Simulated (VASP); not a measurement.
# KPbO3 (Pm-3m) in VASP: further runs

Runs on KPbO3. Level: PBEsol. Tasks: single point, relaxation of cell and atoms.

Program: VASP 6.6.1. These are calculated values, not measurements. Logs are shortened: lines on timing, memory, paths and dates and some standing lists are left out, and cuts for length are marked.

### 1 The cell of the first run

Symmetry: Pm-3m, No. 221, cubic system. Conventional cell: a = 4.310 Å, b = 4.310 Å, c = 4.310 Å, α = 90.00°, β = 90.00°, γ = 90.00°. Within 4.0 Å of K (site symmetry m-3m) lie 12 O at 3.05 Å and 8 Pb at 3.73 Å. Within 2.9 Å of Pb (site symmetry m-3m) lie 6 O at 2.15 Å. Within 2.9 Å of O (site symmetry 4/mmm) lie 2 Pb at 2.15 Å.

### 2 Single point, PBEsol

INCAR

```
SYSTEM = KPbO3
PREC = Accurate
ENCUT = 520
EDIFF = 1E-6
ISMEAR = 1
SIGMA = 0.15
LREAL = .FALSE.
LASPH = .TRUE.
NELM = 100
ALGO = Normal
ISIF = 2
LWAVE = .FALSE.
LCHARG = .FALSE.
GGA = PS
NBANDS = 28
```

KPOINTS

```
Automatic mesh
0
G
  5 5 5
  0 0 0
```

POSCAR

```
KPbO3
1.0
    4.3097555388      0.0000000000      0.0000000000
    0.0000000000      4.3097555388      0.0000000000
    0.0000000000      0.0000000000      4.3097555388
K Pb O
1 1 3
Direct
    0.0000000000      0.0000000000      0.0000000000
    0.5000000000      0.5000000000      0.5000000000
    0.5000000000      0.5000000000      0.0000000000
    0.5000000000      0.0000000000      0.5000000000
    0.0000000000      0.5000000000      0.5000000000
```

Potentials or basis: VASP PAW PBE potentials, release 64 (K_sv, Pb_d, O).

Launch:

```console
> cat potpaw_PBE.64/K_sv/POTCAR potpaw_PBE.64/Pb_d/POTCAR potpaw_PBE.64/O/POTCAR > POTCAR
> mpirun -np 1 vasp_std > vasp.out
```

OUTCAR:

```text
SYSTEM = KPbO3
   PREC = Accurate
   ENCUT = 520
   EDIFF = 1E-6
   ISMEAR = 1
   LREAL = .FALSE.
   LASPH = .TRUE.
   NELM = 100
   ISIF = 2
   GGA = PS

 ion  position               nearest neighbor table
   1  0.000  0.000  0.000-   2 3.73   2 3.73   2 3.73   2 3.73   2 3.73   2 3.73   2 3.73   2 3.73

   2  0.500  0.500  0.500-   3 2.15   4 2.15   5 2.15   3 2.15   4 2.15   5 2.15   1 3.73   1 3.73
                             1 3.73   1 3.73   1 3.73   1 3.73   1 3.73   1 3.73
   3  0.500  0.500  0.000-   2 2.15   2 2.15
   4  0.500  0.000  0.500-   2 2.15   2 2.15
   5  0.000  0.500  0.500-   2 2.15   2 2.15

  LATTYP: Found a simple cubic cell.
 ALAT       =     4.3097555388

  Lattice vectors:

 A1 = (   4.3097555388,   0.0000000000,   0.0000000000)
 A2 = (   0.0000000000,   4.3097555388,   0.0000000000)
 A3 = (   0.0000000000,   0.0000000000,   4.3097555388)

Analysis of symmetry for initial positions (statically):
=====================================================================
 Subroutine PRICEL returns:
 Original cell was already a primitive cell.

 Routine SETGRP: Setting up the symmetry group for a
 simple cubic supercell.

 Subroutine GETGRP returns: Found 48 space group operations
 (whereof 48 operations were pure point group operations)
 out of a pool of 48 trial point group operations.

The static configuration has the point symmetry O_h .

Analysis of symmetry for dynamics (positions and initial velocities):
=====================================================================
 Subroutine PRICEL returns:
 Original cell was already a primitive cell.

 Routine SETGRP: Setting up the symmetry group for a
 simple cubic supercell.

 Subroutine GETGRP returns: Found 48 space group operations
 (whereof 48 operations were pure point group operations)
 out of a pool of 48 trial point group operations.

The dynamic configuration has the point symmetry O_h .

 Subroutine INISYM returns: Found 48 space group operations
 (whereof 48 operations are pure point group operations),
 and found     1 'primitive' translations

----------------------------------------------------------------------------------------

                                     Primitive cell

  volume of cell :      80.0494

  direct lattice vectors                    reciprocal lattice vectors
     4.309755539  0.000000000  0.000000000     0.232031722  0.000000000  0.000000000
     0.000000000  4.309755539  0.000000000     0.000000000  0.232031722  0.000000000
     0.000000000  0.000000000  4.309755539     0.000000000  0.000000000  0.232031722

  length of vectors
     4.309755539  4.309755539  4.309755539     0.232031722  0.232031722  0.232031722

  position of ions in fractional coordinates (direct lattice)
     0.000000000  0.000000000  0.000000000
     0.500000000  0.500000000  0.500000000
     0.500000000  0.500000000  0.000000000
     0.500000000  0.000000000  0.500000000
     0.000000000  0.500000000  0.500000000

  ion indices of the primitive-cell ions
   primitive index   ion index
                 1           1
                 2           2
                 3           3
                 4           4
                 5           5

----------------------------------------------------------------------------------------

 KPOINTS: Automatic mesh

Automatic generation of k-mesh.
 Grid dimensions read from file:
 generate k-points for:    5    5    5

 Generating k-lattice:

  Cartesian coordinates                     Fractional coordinates (reciprocal lattice)
     0.046406344  0.000000000  0.000000000     0.200000000  0.000000000  0.000000000
     0.000000000  0.046406344  0.000000000     0.000000000  0.200000000  0.000000000
     0.000000000  0.000000000  0.046406344     0.000000000  0.000000000  0.200000000

  Length of vectors
     0.046406344  0.046406344  0.046406344

  Shift w.r.t. Gamma in fractional coordinates (k-lattice)
     0.000000000  0.000000000  0.000000000

 Subroutine IBZKPT returns following result:
 ===========================================

[... 44 lines left out ...]
  free energy    TOTEN  =       -24.76216409 eV

  energy without entropy =      -24.77981890  energy(sigma->0) =      -24.76804903

 E-fermi :   1.2549     XC(G=0): -10.0353

 val. band max:        1.1877797892   @ k =   0.4000   0.4000   0.2000
 cond. band min:       1.4055290529   @ k =   0.4000   0.4000   0.4000
 fundamental gap:      0.2177492637
 Fermi energy:         1.2549335775

 k-point     1 :       0.0000    0.0000    0.0000
  band No.  band energies     occupation
      1     -25.7079      2.00000
      2     -16.0524      2.00000
      3     -16.0524      2.00000
      4     -15.8469      2.00000
      5     -13.4554      2.00000
      6     -13.4554      2.00000
[... 20 lines left out ...]
     27      11.4421      0.00000
     28      11.4421      0.00000

 k-point     2 :       0.2000    0.0000    0.0000
  band No.  band energies     occupation
      1     -25.7053      2.00000
      2     -16.0503      2.00000
      3     -15.9724      2.00000
      4     -15.6405      2.00000
      5     -13.4681      2.00000
      6     -13.4681      2.00000
[... 20 lines left out ...]
     27      11.4347      0.00000
     28      11.5361      0.00000

 k-point     3 :       0.4000    0.0000    0.0000
  band No.  band energies     occupation
      1     -25.7011      2.00000
      2     -16.0465      2.00000
      3     -15.9652      2.00000
      4     -14.9132      2.00000
      5     -13.4885      2.00000
      6     -13.4885      2.00000
[... 20 lines left out ...]
     27      11.3695      0.00000
     28      11.7090      0.00000

 k-point     4 :       0.2000    0.2000    0.0000
  band No.  band energies     occupation
      1     -25.7029      2.00000
      2     -16.0166      2.00000
      3     -15.7843      2.00000
      4     -15.5722      2.00000
      5     -13.4804      2.00000
      6     -13.4681      2.00000
[... 144 lines left out ...]
     27      11.6412      0.00000
     28      11.7932      0.00000

 k-point     9 :       0.4000    0.4000    0.2000
  band No.  band energies     occupation
      1     -25.6936      2.00000
      2     -15.7120      2.00000
      3     -15.0137      2.00000
      4     -14.8604      2.00000
      5     -13.5204      2.00000
      6     -13.5067      2.00000
[... 20 lines left out ...]
     27      12.0276      0.00000
     28      12.2411      0.00000

 k-point    10 :       0.4000    0.4000    0.4000
  band No.  band energies     occupation
      1     -25.6906      2.00000
      2     -15.0007      2.00000
      3     -15.0007      2.00000
      4     -14.8122      2.00000
      5     -13.5242      2.00000
      6     -13.5242      2.00000
[... 20 lines left out ...]
     27      12.5707      0.00000
     28      12.5755      0.00000

------------------------ aborting loop because EDIFF is reached ----------------------------------------

  FORCE on cell =-STRESS in cart. coord.  units (eV):
  Direction    XX          YY          ZZ          XY          YZ          ZX
  --------------------------------------------------------------------------------------
  -------------------------------------------------------------------------------------
  Total       -0.8361011     -0.8361011     -0.8361011      0.0000000      0.0000000      0.0000000
  in kB      -16.7344507    -16.7344507    -16.7344507      0.0000000      0.0000000      0.0000000
  external PRESSURE =     -16.7344507 kB  Pullay stress =       0.0000000 kB

 VOLUME and BASIS-vectors are now :
 -----------------------------------------------------------------------------
  energy-cutoff  :      520.00
  volume of cell :       80.05
      direct lattice vectors                 reciprocal lattice vectors
     4.309755539  0.000000000  0.000000000     0.232031722  0.000000000  0.000000000
     0.000000000  4.309755539  0.000000000     0.000000000  0.232031722  0.000000000
     0.000000000  0.000000000  4.309755539     0.000000000  0.000000000  0.232031722

 POSITION                                       TOTAL-FORCE (eV/Angst)
 -----------------------------------------------------------------------------------
      0.00000      0.00000      0.00000         0.000000      0.000000      0.000000
      2.15488      2.15488      2.15488         0.000000      0.000000      0.000000
      2.15488      2.15488      0.00000         0.000000      0.000000      0.000000
      2.15488      0.00000      2.15488         0.000000      0.000000      0.000000
      0.00000      2.15488      2.15488         0.000000      0.000000      0.000000
 -----------------------------------------------------------------------------------
    total drift:                                0.000000     -0.000000     -0.000000

  FREE ENERGIE OF THE ION-ELECTRON SYSTEM (eV)
  ---------------------------------------------------
  free  energy   TOTEN  =       -24.7621640941 eV

  energy  without entropy=      -24.7798189038  energy(sigma->0) =      -24.76804903
```

It took 22 s on 1 thread of Intel Xeon 8259CL, shared host; peak memory 0.18 GiB.

What came out:

```yaml
Free_energy: -24.7622 eV
Pressure: -1.7 GPa
Band_gap_on_the_k_mesh: zero (an odd number of electrons rules out a gap without spin polarisation)
```

Caveat: the PAW data sets were made with another functional, which shifts forces and pressure a little; spin-orbit coupling is left out, which moves the levels of the heavy elements; an odd number of electrons without spin polarisation forces a metal; a magnetic or distorted state may lie lower.

### 3 Relaxation of cell and atoms, PBEsol, target pressure -2 GPa, at which the enthalpy is minimised

This run uses another cell than the first one, of 16.59 Å³/atom.

INCAR

```
SYSTEM = KPbO3
ALGO     = Normal         ! electronic algorithm
EDIFF    = 1E-6           ! SCF threshold, eV
EDIFFG   = -0.005         ! ionic threshold
ENCUT    = 600            ! plane-wave cutoff, eV
GGA      = PS             ! functional
IBRION   = 2              ! ionic algorithm
ISIF     = 3              ! what is computed and relaxed
ISMEAR   = 1              ! smearing method
LASPH    = .TRUE.         ! aspherical terms in the spheres
LCHARG   = .FALSE.        ! write CHGCAR
LREAL    = .FALSE.        ! projectors in reciprocal space
LWAVE    = .FALSE.        ! write WAVECAR
NELM     = 80             ! most SCF steps
NSW      = 80             ! ionic steps
PREC     = Accurate       ! precision mode
PSTRESS  = -20.0        
SIGMA    = 0.15           ! smearing width, eV
```

KPOINTS

```
k-points
0
G
  5 5 5
  0 0 0
```

Edit POSCAR of step 2 so:

```diff
@@ -2,5 +2,5 @@
 1.0
-    4.3097555388      0.0000000000      0.0000000000
-    0.0000000000      4.3097555388      0.0000000000
-    0.0000000000      0.0000000000      4.3097555388
+    4.3607840000      0.0000000000      0.0000000000
+    0.0000000000      4.3607840000      0.0000000000
+    0.0000000000      0.0000000000      4.3607840000
 K Pb O
```

Potentials or basis: VASP PAW PBE potentials, release 64 (K_sv, Pb_d, O).

Launch:

```console
> cat potpaw_PBE.64/K_sv/POTCAR potpaw_PBE.64/Pb_d/POTCAR potpaw_PBE.64/O/POTCAR > POTCAR
> mpirun -np 1 vasp_std > vasp.out
```

Wall time 1.7 min (1 thread of Intel Xeon 8259CL, shared host); peak memory 0.23 GiB.

Results (log left out):

| Quantity | Value |
| --- | --- |
| Free energy | -24.7668 eV |
| Relaxed volume | 16.07 Å³/atom |
| Relaxed cell | a = 4.315 Å, b = 4.315 Å, c = 4.315 Å, α = 90.00°, β = 90.00°, γ = 90.00° |
| Space group after relaxing (to 0.1 Å) | Pm-3m (No. 221) |
| Energy change on relaxing (the run minimises the enthalpy) | -10.2 meV/atom |
| Ionic steps | 4 |
| Pressure after relaxing | -2.0 GPa |
| Band gap on the k mesh | zero (an odd number of electrons rules out a gap without spin polarisation) |

The path:
```csv
step,energy change (eV),largest force (eV/Å),pressure (GPa),volume (Å³)
1,0.0000,0.0000,-4.29,82.93
2,-0.0542,0.0000,-1.83,80.11
3,-0.0521,0.0000,-1.93,80.30
4,-0.0512,0.0000,-2.03,80.37
```

Final structure:
```yaml
crystal:
  lattice:
    - [4.31547, 0.00000, 0.00000]
    - [0.00000, 4.31547, 0.00000]
    - [0.00000, 0.00000, 4.31547]
  atoms:
    - { symbol: K, position: [0.00000, 0.00000, 0.00000] }
    - { symbol: Pb, position: [0.50000, 0.50000, 0.50000] }
    - { symbol: O, position: [0.50000, 0.50000, 0.00000] }
    - { symbol: O, position: [0.50000, 0.00000, 0.50000] }
    - { symbol: O, position: [0.00000, 0.50000, 0.50000] }
```

Levels at points of the mesh, in eV from the Fermi level:
| k point | band 18 | band 19 | band 20 | band 21 | band 22 | band 23 | band 24 |
| --- | --- | --- | --- | --- | --- | --- | --- |
| (0.00, 0.00, 0.00) | -0.48 | -0.48 | -0.47 | -0.47 | -0.47 | 6.80 | 8.24 |

Caveat: the cell is relaxed towards a set pressure, so the run minimises the enthalpy, not the energy; the PAW data sets were made with another functional, which shifts forces and pressure a little; spin-orbit coupling is left out, which moves the levels of the heavy elements; an odd number of electrons without spin polarisation forces a metal; a magnetic or distorted state may lie lower.

### 4 Relaxation of cell and atoms, PBEsol

This run uses another cell than the first one, of 16.59 Å³/atom.

INCAR

```
PREC = Accurate ; ENCUT = 600
EDIFF = 1E-6 ; ISMEAR = 1
SIGMA = 0.15 ; LREAL = F
LASPH = T ; NELM = 100
ALGO = Normal ; ISIF = 3
LWAVE = F ; LCHARG = F
GGA = PS ; IBRION = 2
NSW = 80 ; EDIFFG = -0.005
```

KPOINTS

```
Automatic mesh
0
Gamma
  5 5 5
```

POSCAR is that of step 3.

Launch:

```console
> cat potpaw_PBE.64/K_sv/POTCAR potpaw_PBE.64/Pb_d/POTCAR potpaw_PBE.64/O/POTCAR > POTCAR
> mpirun -np 1 vasp_std > vasp.out
```

Wall time 1.9 min (1 thread of Intel Xeon 8259CL, shared host); peak memory 0.23 GiB.

Results (log left out):

```
Free energy                           : -24.7800 eV
Relaxed volume                        : 15.67 Å³/atom
Relaxed cell                          : a = 4.279 Å, b = 4.279 Å, c = 4.279 Å, α = 90.00°, β = 90.00°, γ = 90.00°
Space group after relaxing (to 0.1 Å) : Pm-3m (No. 221)
Energy gained by relaxing             : 12.9 meV/atom
Ionic steps                           : 3
Pressure after relaxing               : 0.0 GPa
Band gap on the k mesh                : zero (an odd number of electrons rules out a gap without spin polarisation)
```

Step by step:
```csv
step,energy change (eV),largest force (eV/Å),pressure (GPa),volume (Å³)
1,0.0000,0.0000,-4.29,82.93
2,-0.0630,0.0000,0.71,77.71
3,-0.0644,0.0000,0.01,78.34
```

Final structure:
```
K Pb O
1.0
     4.27893    0.00000    0.00000
     0.00000    4.27893    0.00000
     0.00000    0.00000    4.27893
K Pb O
1 1 3
Direct
  0.00000 0.00000 0.00000
  0.50000 0.50000 0.50000
  0.50000 0.50000 0.00000
  0.50000 0.00000 0.50000
  0.00000 0.50000 0.50000
```

Levels at points of the mesh, in eV from the Fermi level:
```
           k point  band 18  band 19  band 20  band 21  band 22  band 23  band 24
(0.00, 0.00, 0.00)    -0.53    -0.53    -0.50    -0.50    -0.50     6.89     8.24
```

Caveat: the PAW data sets were made with another functional, which shifts forces and pressure a little; spin-orbit coupling is left out, which moves the levels of the heavy elements; an odd number of electrons without spin polarisation forces a metal; a magnetic or distorted state may lie lower.

### 5 Relaxation of cell and atoms, PBEsol, target pressure 2 GPa, at which the enthalpy is minimised

This run uses another cell than the first one, of 16.59 Å³/atom.

INCAR

```
SYSTEM = KPbO3
PREC     = Accurate       ! precision mode
ENCUT    = 600            ! plane-wave cutoff, eV
EDIFF    = 1E-6           ! SCF threshold, eV
ISMEAR   = 1              ! smearing method
SIGMA    = 0.15           ! smearing width, eV
LREAL    = .FALSE.        ! projectors in reciprocal space
LASPH    = .TRUE.         ! aspherical terms in the spheres
NELM     = 100            ! most SCF steps
ALGO     = Normal         ! electronic algorithm
ISIF     = 3              ! what is computed and relaxed
LWAVE    = .FALSE.        ! write WAVECAR
LCHARG   = .FALSE.        ! write CHGCAR
GGA      = PS             ! functional
IBRION   = 2              ! ionic algorithm
NSW      = 80             ! ionic steps
EDIFFG   = -0.005         ! ionic threshold
PSTRESS  = 20.0
```

KPOINTS

```
regular mesh
0
G
  5 5 5
  0 0 0
```

POSCAR is that of step 4.

Launch:

```console
> cat potpaw_PBE.64/K_sv/POTCAR potpaw_PBE.64/Pb_d/POTCAR potpaw_PBE.64/O/POTCAR > POTCAR
> mpirun -np 1 vasp_std > vasp.out
```

Run time: 1.7 min. Hardware: 1 thread of Intel Xeon 8259CL, shared host; peak memory 0.23 GiB.

It converged, with:

```yaml
Free_energy: -24.7692 eV
Relaxed_volume: 15.32 Å³/atom
Relaxed_cell: a = 4.247 Å, b = 4.247 Å, c = 4.247 Å, α = 90.00°, β = 90.00°, γ = 90.00°
Space_group_after_relaxing_to_0.1_Å: Pm-3m (No. 221)
Energy_change_on_relaxing_the_run_minimises_the_enthalpy: -10.7 meV/atom
Ionic_steps: 3
Pressure_after_relaxing: 2.0 GPa
Band_gap_on_the_k_mesh: zero (an odd number of electrons rules out a gap without spin polarisation)
```

The path:
```
step  energy change (eV)  largest force (eV/Å)  pressure (GPa)  volume (Å³)
   1              0.0000                0.0000           -4.29        82.93
   2             -0.0318                0.0000            3.60        75.35
   3             -0.0536                0.0000            2.02        76.60
```

Final structure:
```yaml
crystal:
  lattice:
    - [4.24697, 0.00000, 0.00000]
    - [0.00000, 4.24697, 0.00000]
    - [0.00000, 0.00000, 4.24697]
  atoms:
    - { symbol: K, position: [0.00000, 0.00000, 0.00000] }
    - { symbol: Pb, position: [0.50000, 0.50000, 0.50000] }
    - { symbol: O, position: [0.50000, 0.50000, 0.00000] }
    - { symbol: O, position: [0.50000, 0.00000, 0.50000] }
    - { symbol: O, position: [0.00000, 0.50000, 0.50000] }
```

Levels at points of the mesh, in eV from the Fermi level:
| k point | band 17 | band 18 | band 19 | band 20 | band 21 | band 22 | band 23 | band 24 |
| --- | --- | --- | --- | --- | --- | --- | --- | --- |
| (0.00, 0.00, 0.00) | -0.57 | -0.57 | -0.57 | -0.54 | -0.54 | -0.54 | 6.97 | 8.23 |

Caveat: the cell is relaxed towards a set pressure, so the run minimises the enthalpy, not the energy; the PAW data sets were made with another functional, which shifts forces and pressure a little; spin-orbit coupling is left out, which moves the levels of the heavy elements; an odd number of electrons without spin polarisation forces a metal; a magnetic or distorted state may lie lower.

### 6 Summary

```tsv
task	cell	cutoff (eV)	gap on the mesh (eV)	pressure (GPa)
single point	a = 4.310 Å, 5 atoms	520	none	-1.7
relaxation of cell and atoms	relaxed to -2 GPa from a = 4.361 Å, 5 atoms	600	none	-2.0
relaxation of cell and atoms	relaxed from a = 4.361 Å, 5 atoms	600	none	0.0
relaxation of cell and atoms	relaxed to 2 GPa from a = 4.361 Å, 5 atoms	600	none	2.0
```

Alike in all rows: level PBEsol; potentials or basis VASP PAW PBE potentials, release 64 (K_sv, Pb_d, O); no spin polarisation; k mesh 5 × 5 × 5; smearing methfessel-paxton 0.15 eV.

Caveats: the PAW data sets were made with another functional, which shifts forces and pressure a little; spin-orbit coupling is left out, which moves the levels of the heavy elements; an odd number of electrons without spin polarisation forces a metal; a magnetic or distorted state may lie lower; the cell is relaxed towards a set pressure, so the run minimises the enthalpy, not the energy (at least some runs).

Total energies depend on the potentials used, so only differences within one code and one set of settings carry meaning.
